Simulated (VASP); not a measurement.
# Na2ScAgF6 (Fm-3m) in VASP: single point with r2SCAN

Aim: the single point of Na2ScAgF6 with r2SCAN.

Program: VASP 6.6.1. These are calculated values, not measurements. Logs are shortened: lines on timing, memory, paths and dates and some standing lists are left out, and cuts for length are marked.

## (1) The cell of the first run

Symmetry: Fm-3m, No. 225, cubic system. Conventional cell: a = 8.799 Å, b = 8.799 Å, c = 8.799 Å, α = 90.00°, β = 90.00°, γ = 90.00°. Na (site symmetry -43m) has 12 F at 3.12 Å and 4 Sc at 3.81 Å and 4 Ag at 3.81 Å within 4.1 Å. Sc (site symmetry m-3m) has 6 F at 2.02 Å within 2.7 Å. Within 3.1 Å of Ag (site symmetry m-3m) lie 6 F at 2.38 Å. F (site symmetry 4mm) has 1 Sc at 2.02 Å and 1 Ag at 2.38 Å within 2.7 Å.

## (2) Single point, r2SCAN

File POSCAR:

```
Na2ScAgF6
1.0
    0.0000000000      4.3996350000      4.3996350000
    4.3996350000      0.0000000000      4.3996350000
    4.3996350000      4.3996350000      0.0000000000
Na Sc Ag F
2 1 1 6
Direct
    0.7500000000      0.7500000000      0.7500000000
    0.2500000000      0.2500000000      0.2500000000
    0.0000000000      0.0000000000      0.0000000000
    0.5000000000      0.5000000000      0.5000000000
    0.7708400000      0.2291600000      0.2291600000
    0.2291600000      0.2291600000      0.7708400000
    0.7708400000      0.7708400000      0.2291600000
    0.2291600000      0.7708400000      0.2291600000
    0.7708400000      0.2291600000      0.7708400000
    0.2291600000      0.7708400000      0.7708400000
```

File INCAR.step1:

```
ALGO     = Normal         # electronic algorithm
EDIFF    = 1E-5           # SCF threshold, eV
ENCUT    = 660            # plane-wave cutoff, eV
GGA      = PE             # functional
GGA_COMPAT= F            
ISMEAR   = 0              # smearing method
LASPH    = T              # aspherical terms in the spheres
LCHARG   = F              # write CHGCAR
LREAL    = F              # projectors in reciprocal space
LWAVE    = T              # write WAVECAR
NBANDS   = 50             # bands
NELM     = 120            # most SCF steps
PREC     = Accurate       # precision mode
SIGMA    = 0.01           # smearing width, eV
```

File INCAR.step2:

```
ALGO     = Normal         # electronic algorithm
EDIFF    = 1E-6           # SCF threshold, eV
ENCUT    = 660            # plane-wave cutoff, eV
GGA_COMPAT= F            
ISIF     = 2              # what is computed and relaxed
ISMEAR   = 0              # smearing method
ISTART   = 1            
LASPH    = T              # aspherical terms in the spheres
LCHARG   = T              # write CHGCAR
LELF     = T              # ELF
LMIXTAU  = T            
LREAL    = F              # projectors in reciprocal space
LVHAR    = T            
LWAVE    = F              # write WAVECAR
METAGGA  = R2SCAN         # meta-GGA
NBANDS   = 50             # bands
NELM     = 120            # most SCF steps
PREC     = Accurate       # precision mode
SIGMA    = 0.01           # smearing width, eV
```

File KPOINTS:

```
k-points
0
Gamma
  3 3 3
```

Potentials or basis: VASP PAW PBE potentials, release 64 (Na_pv, Sc_sv, Ag, F).

The run is started by

```console
$ cat potpaw_PBE.64/Na_pv/POTCAR potpaw_PBE.64/Sc_sv/POTCAR potpaw_PBE.64/Ag/POTCAR potpaw_PBE.64/F/POTCAR > POTCAR
$ cp INCAR.step1 INCAR
$ mpirun -np 1 vasp_std > vasp.out
$ cp INCAR.step2 INCAR
$ mpirun -np 1 vasp_std > vasp.out
```

OUTCAR:

```text
EDIFF = 1E-6
   ENCUT = 660
   ISIF = 2
   ISMEAR = 0
   ISTART = 1
   LASPH = T
   LREAL = F
   METAGGA = R2SCAN
   NELM = 120
   PREC = Accurate

 ion  position               nearest neighbor table
   1  0.750  0.750  0.750-
   2  0.250  0.250  0.250-
   3  0.000  0.000  0.000-   5 2.02   6 2.02   7 2.02   8 2.02   9 2.02  10 2.02
   4  0.500  0.500  0.500-   5 2.38   6 2.38   7 2.38   8 2.38   9 2.38  10 2.38
   5  0.771  0.229  0.229-   3 2.02   4 2.38
   6  0.229  0.229  0.771-   3 2.02   4 2.38
   7  0.771  0.771  0.229-   3 2.02   4 2.38
   8  0.229  0.771  0.229-   3 2.02   4 2.38
   9  0.771  0.229  0.771-   3 2.02   4 2.38
  10  0.229  0.771  0.771-   3 2.02   4 2.38

  LATTYP: Found a face centered cubic cell.
 ALAT       =     8.7992700000

  Lattice vectors:

 A1 = (   0.0000000000,   4.3996350000,   4.3996350000)
 A2 = (   4.3996350000,   0.0000000000,   4.3996350000)
 A3 = (   4.3996350000,   4.3996350000,   0.0000000000)

Analysis of symmetry for initial positions (statically):
=====================================================================
 Subroutine PRICEL returns:
 Original cell was already a primitive cell.

 Routine SETGRP: Setting up the symmetry group for a
 face centered cubic supercell.

 Subroutine GETGRP returns: Found 48 space group operations
 (whereof 48 operations were pure point group operations)
 out of a pool of 48 trial point group operations.

The static configuration has the point symmetry O_h .

Analysis of symmetry for dynamics (positions and initial velocities):
=====================================================================
 Subroutine PRICEL returns:
 Original cell was already a primitive cell.

 Routine SETGRP: Setting up the symmetry group for a
 face centered cubic supercell.

 Subroutine GETGRP returns: Found 48 space group operations
 (whereof 48 operations were pure point group operations)
 out of a pool of 48 trial point group operations.

The dynamic configuration has the point symmetry O_h .

 Subroutine INISYM returns: Found 48 space group operations
 (whereof 48 operations are pure point group operations),
 and found     1 'primitive' translations

[... 93 lines left out ...]
   IBRION =     -1    ionic relax: 0-MD 1-quasi-New 2-CG
   NFREE  =      0    steps in history (QN), initial steepest desc. (CG)
   ISIF   =      2    stress and relaxation
   ISYM   =      2    0-nonsym 1-usesym 2-fastsym
   POTIM  = 0.5000    time-step for ionic-motion
   TEBEG  =    0.0;   TEEND  =   0.0 temperature during run
   PSTRESS=    0.0 pullay stress
   NELECT =      78.0000    total number of electrons
   NUPDOWN=      -1.0000    fix difference up-down
   EMIN   =  10.00;   EMAX   =-10.00  energy-range for DOS
   EFERMI =   0.00;   METHOD = LEGACY
   ISMEAR =     0;   SIGMA  =   0.01  broadening in eV -4-tet -1-fermi 0-gaus
   EFERMI_NEDOS =   21; number of points for ismear=-14 and -15
   IALGO  =     38    algorithm
   IMIX   =      4    mixing-type and parameters
     AMIX     =   0.40;   BMIX     =  1.00
     AMIX_MAG =   1.60;   BMIX_MAG =  1.00
  volume/ion in A,a.u.               =      17.03       114.94
  Fermi-wavevector in a.u.,A,eV,Ry     =   1.261865  2.384580 21.664617  1.592304
  Thomas-Fermi vector in A             =   2.395303
   LORBIT       =      0    0 simple, 1 ext, 2 COOP (PROOUT), +10 PAW based schemes
   METAGGA = R2SCAN    functional components
   LHFCALC =     F    Hartree Fock is set to
   AEXX    =    0.0000 exact exchange contribution
   IVDW    =     0    specifies the selected vdW correction
   LEPSILON=     F    determine dielectric tensor
   LRPA    =     F    only Hartree local field effects (RPA)
 non-spin polarized calculation
 Gauss-broadening in eV      SIGMA  =   0.01
  energy-cutoff  :      660.00
  volume of cell :      170.33
 maximum number of plane-waves:      6567
 NGX is ok and might be reduce to    54
   NGX = 27   NGY = 27   NGZ = 27

 number of electron      77.9999986 magnetization

 Free energy of the ion-electron system (eV)
  ---------------------------------------------------
  ext. energy  EPLUGINS =         0.00000000
  ---------------------------------------------------
  free energy    TOTEN  =       -87.87737866 eV

  energy without entropy =      -87.87737866  energy(sigma->0) =      -87.87737866

 E-fermi :   0.1399     XC(G=0):  -8.6984

 val. band max:        0.0118321567   @ k =   0.3333   0.0000   0.0000
 cond. band min:       2.5743052171   @ k =   0.0000   0.0000   0.0000
 fundamental gap:      2.5624730604
 Fermi energy:         0.1398822801

 k-point     1 :       0.0000    0.0000    0.0000
  band No.  band energies     occupation
      1     -50.2674      2.00000
      2     -28.2734      2.00000
      3     -28.2734      2.00000
      4     -28.2734      2.00000
      5     -24.6383      2.00000
      6     -24.6383      2.00000
[... 201 lines left out ...]
     49       7.8619      0.00000
     50       9.3450      0.00000

------------------------ aborting loop because EDIFF is reached ----------------------------------------

  FORCE on cell =-STRESS in cart. coord.  units (eV):
  Direction    XX          YY          ZZ          XY          YZ          ZX
  --------------------------------------------------------------------------------------
  -------------------------------------------------------------------------------------
  Total       -2.4326559     -2.4326559     -2.4326559     -0.0000000      0.0000000     -0.0000000
  in kB      -22.8829136    -22.8829136    -22.8829136     -0.0000000      0.0000000     -0.0000000
  external PRESSURE =     -22.8829136 kB  Pullay stress =       0.0000000 kB

 VOLUME and BASIS-vectors are now :
 -----------------------------------------------------------------------------
  energy-cutoff  :      660.00
  volume of cell :      170.33
      direct lattice vectors                 reciprocal lattice vectors
     0.000000000  4.399635000  4.399635000    -0.113645791  0.113645791  0.113645791
     4.399635000  0.000000000  4.399635000     0.113645791 -0.113645791  0.113645791
     4.399635000  4.399635000  0.000000000     0.113645791  0.113645791 -0.113645791

 POSITION                                       TOTAL-FORCE (eV/Angst)
 -----------------------------------------------------------------------------------
      6.59945      6.59945      6.59945        -0.000000     -0.000000      0.000000
      2.19982      2.19982      2.19982        -0.000000     -0.000000      0.000000
      0.00000      0.00000      0.00000        -0.000000     -0.000000      0.000000
      4.39963      4.39963      4.39963        -0.000000     -0.000000      0.000000
      2.01644      4.39963      4.39963        -0.015385     -0.000000      0.000000
      4.39963      4.39963      2.01644        -0.000000     -0.000000     -0.015385
      4.39963      4.39963      6.78283        -0.000000     -0.000000      0.015385
      4.39963      2.01644      4.39963        -0.000000     -0.015385      0.000000
      4.39963      6.78283      4.39963        -0.000000      0.015385      0.000000
      6.78283      4.39963      4.39963         0.015385     -0.000000      0.000000
 -----------------------------------------------------------------------------------
    total drift:                                0.000000      0.000000      0.000000

  FREE ENERGIE OF THE ION-ELECTRON SYSTEM (eV)
  ---------------------------------------------------
  free  energy   TOTEN  =       -87.8773786563 eV

  energy  without entropy=      -87.8773786563  energy(sigma->0) =      -87.87737866
```

OUTCAR.step1:

```text
EDIFF = 1E-5
   ENCUT = 660
   GGA = PE
   ISMEAR = 0
[... 442 lines left out ...]
      4.39963      4.39963      6.78283        -0.000000      0.000000     -0.024647
      4.39963      2.01644      4.39963        -0.000000      0.024647      0.000000
      4.39963      6.78283      4.39963        -0.000000     -0.024647      0.000000
      6.78283      4.39963      4.39963        -0.024647      0.000000      0.000000
 -----------------------------------------------------------------------------------
    total drift:                                0.000000      0.000000      0.000000

  FREE ENERGIE OF THE ION-ELECTRON SYSTEM (eV)
  ---------------------------------------------------
  free  energy   TOTEN  =       -49.8518908762 eV

  energy  without entropy=      -49.8518908762  energy(sigma->0) =      -49.85189088
```

Run time: 5.8 min. Hardware: 1 thread of AMD EPYC 7R43 (Zen 3), shared host; peak memory 0.43 GiB.

What came out:

* Free energy: -87.8774 eV
* Pressure: -2.3 GPa
* Largest force: 0.015 eV/Å
* Band gap on the k mesh: 2.56 eV (least direct gap 2.75 eV)

Forces in eV/Å, atoms in the order of the input:
```
Na   0.000  0.000  0.000
Na   0.000  0.000  0.000
Sc   0.000  0.000  0.000
Ag   0.000  0.000  0.000
F   -0.015  0.000  0.000
F    0.000  0.000 -0.015
F    0.000  0.000  0.015
F    0.000 -0.015  0.000
F    0.000  0.015  0.000
F    0.015  0.000  0.000
```

Caveat: the PAW data sets were made with another functional, which shifts forces and pressure a little; an odd mesh through Γ misses points on the zone boundary, where band edges can lie.
